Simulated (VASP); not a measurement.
Here is a VASP 6.6.1 calculation.

Contents of INCAR:

```
SYSTEM = CSO
AGGAC = 0.0
ALGO = Normal
EDIFF = 1E-7
EDIFFG = -0.005
ENCUT = 600
GGA = MK
IBRION = 2
ISIF = 3
ISMEAR = 0
KPAR = 2
LASPH = .True.
LCHARG = .False.
LREAL = .False.
LUSE_VDW = .True.
LWAVE = .False.
NELM = 80
NSW = 90
PARAM1 = 0.1234
PARAM2 = 0.711357
PREC = Accurate
PSTRESS = 50.0
SIGMA = 0.03
ZAB_VDW = -1.8867
```

The input KPOINTS:

```
k-points
0
Gamma
  7 7 7
  0 0 0
```

File POSCAR:

```
CSO                                     
1.0
    2.6988726265      1.5581948375      1.8378308060
   -2.6988726265      1.5581948375      1.8378308060
   -0.0000000000     -3.1163896749      1.8378308060
  C               S               O             
     1     1     1
Direct
     0.7993322625033730    0.7993322625033730    0.7993322625033725
     0.5182243009857593    0.5182243009857593    0.5182243009857591
     0.0126434365108652    0.0126434365108652    0.0126434365108662
```

Potentials or basis: VASP PAW PBE potentials, release 64 (C, S, O).

The run is started by

```sh
$ cat potpaw_PBE.64/C/POTCAR potpaw_PBE.64/S/POTCAR potpaw_PBE.64/O/POTCAR > POTCAR
$ mpirun -np 2 vasp_std > vasp.out
```

(1) Predict the relaxed volume.

(2) Estimate the relaxed cell.

(3) Predict the space group after relaxing (to 0.05 Å).

## Answers

(1) 15.39 Å³/atom.

(2) a = 3.613 Å, b = 3.613 Å, c = 3.613 Å, α = 96.44°, β = 96.44°, γ = 96.44°.

(3) R3m (No. 160).

Caveat: the cell is relaxed towards a set pressure, so the enthalpy falls and the energy may rise; the standard files for N, O and F lose accuracy on very short bonds; the PAW data sets were made with another functional, which shifts forces and pressure a little.

Cost: the rev-vdW-DF2 cell relaxation behind this (3 atoms in its input) needed 2.8 min of wall time on 2 MPI ranks of AMD EPYC 9R45 (Zen 5). The host was shared with other jobs, which can slow a run.
